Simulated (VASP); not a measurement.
## MgZn2: band structure with AM05+ULG

MgZn2:

```
CELL_PARAMETERS angstrom
2.94787 0.00000 0.00000
-1.47394 2.55293 0.00000
0.00000 0.00000 13.85102
ATOMIC_POSITIONS crystal
Zn 0.66667 0.33333 0.15632
Zn 0.66667 0.33333 0.50000
Zn 0.66667 0.33333 0.84368
Zn 0.00000 0.00000 0.00000
Mg 0.00000 0.00000 0.32881
Mg 0.00000 0.00000 0.67119
```

The cell comes from a database or a generator and needn't be the stable form of this composition.

| Item | Value |
| --- | --- |
| Program | VASP 6.6.1 |
| Task | band structure |
| Functional | AM05 |
| Dispersion | ULG |
| Potentials or basis | VASP PAW PBE potentials, release 64 (Zn, Mg) |
| Cutoff | 520 eV |
| k mesh | 10 × 10 × 2 |
| Occupations | gaussian, width 0.1 eV |
| Spin | no spin polarisation |
| Further INCAR settings | ALGO = Fast; EDIFF = 1e-06; NBANDS = 35 |

```yaml
Pressure: -2.9 GPa
Largest_force: 0.104 eV/Å
Band_gap_along_the_path: none (metal or under the smearing width)
Dispersion_energy_per_atom: -0.031 eV
```

Forces on the atoms (eV/Å):
```
Zn   0.000  0.000 -0.104
Zn   0.000  0.000  0.000
Zn   0.000  0.000  0.104
Zn   0.000  0.000  0.000
Mg   0.000  0.000 -0.065
Mg   0.000  0.000  0.065
```

Stress tensor (GPa, compression positive):
```
-2.33  0.00  0.00
 0.00 -2.33  0.00
 0.00  0.00 -4.05
```

Levels at the corners of the path, in eV from the Fermi level:
```csv
point,band 25,band 26,band 27,band 28,band 29,band 30
Γ,-5.49,-2.17,-0.99,3.53,4.33,10.60
M,-2.19,-2.10,-0.31,0.10,0.77,1.07
M,-2.19,-2.10,-0.31,0.10,0.77,1.07
K,-0.72,-0.02,0.02,0.06,0.14,1.26
K,-0.72,-0.02,0.02,0.06,0.14,1.26
Γ,-5.49,-2.17,-0.99,3.53,4.33,10.60
Γ,-5.49,-2.17,-0.99,3.53,4.33,10.60
A,-3.84,-3.81,0.82,1.27,6.69,7.71
A,-3.84,-3.81,0.82,1.27,6.69,7.71
L,-1.82,-1.58,-1.19,0.13,1.30,1.87
L,-1.82,-1.58,-1.19,0.13,1.30,1.87
H,-0.51,-0.20,-0.04,0.23,0.33,0.98
H,-0.51,-0.20,-0.04,0.23,0.33,0.98
A,-3.84,-3.81,0.82,1.27,6.69,7.71
L,-1.82,-1.58,-1.19,0.13,1.30,1.87
M,-2.19,-2.10,-0.31,0.10,0.77,1.07
K,-0.72,-0.02,0.02,0.06,0.14,1.26
H,-0.51,-0.20,-0.04,0.23,0.33,0.98
```

Wall time 2.5 min on 1 thread of Intel(R) Xeon(R) Platinum 8488C (Sapphire Rapids) (shared host), peak memory 0.33 GiB.

Caveat: atom-pairwise D2, TS and ULG terms overbind metals; the PAW data sets were made with another functional, which shifts forces and pressure a little; pairwise dispersion overbinds metals, which lowers pressure and volume.
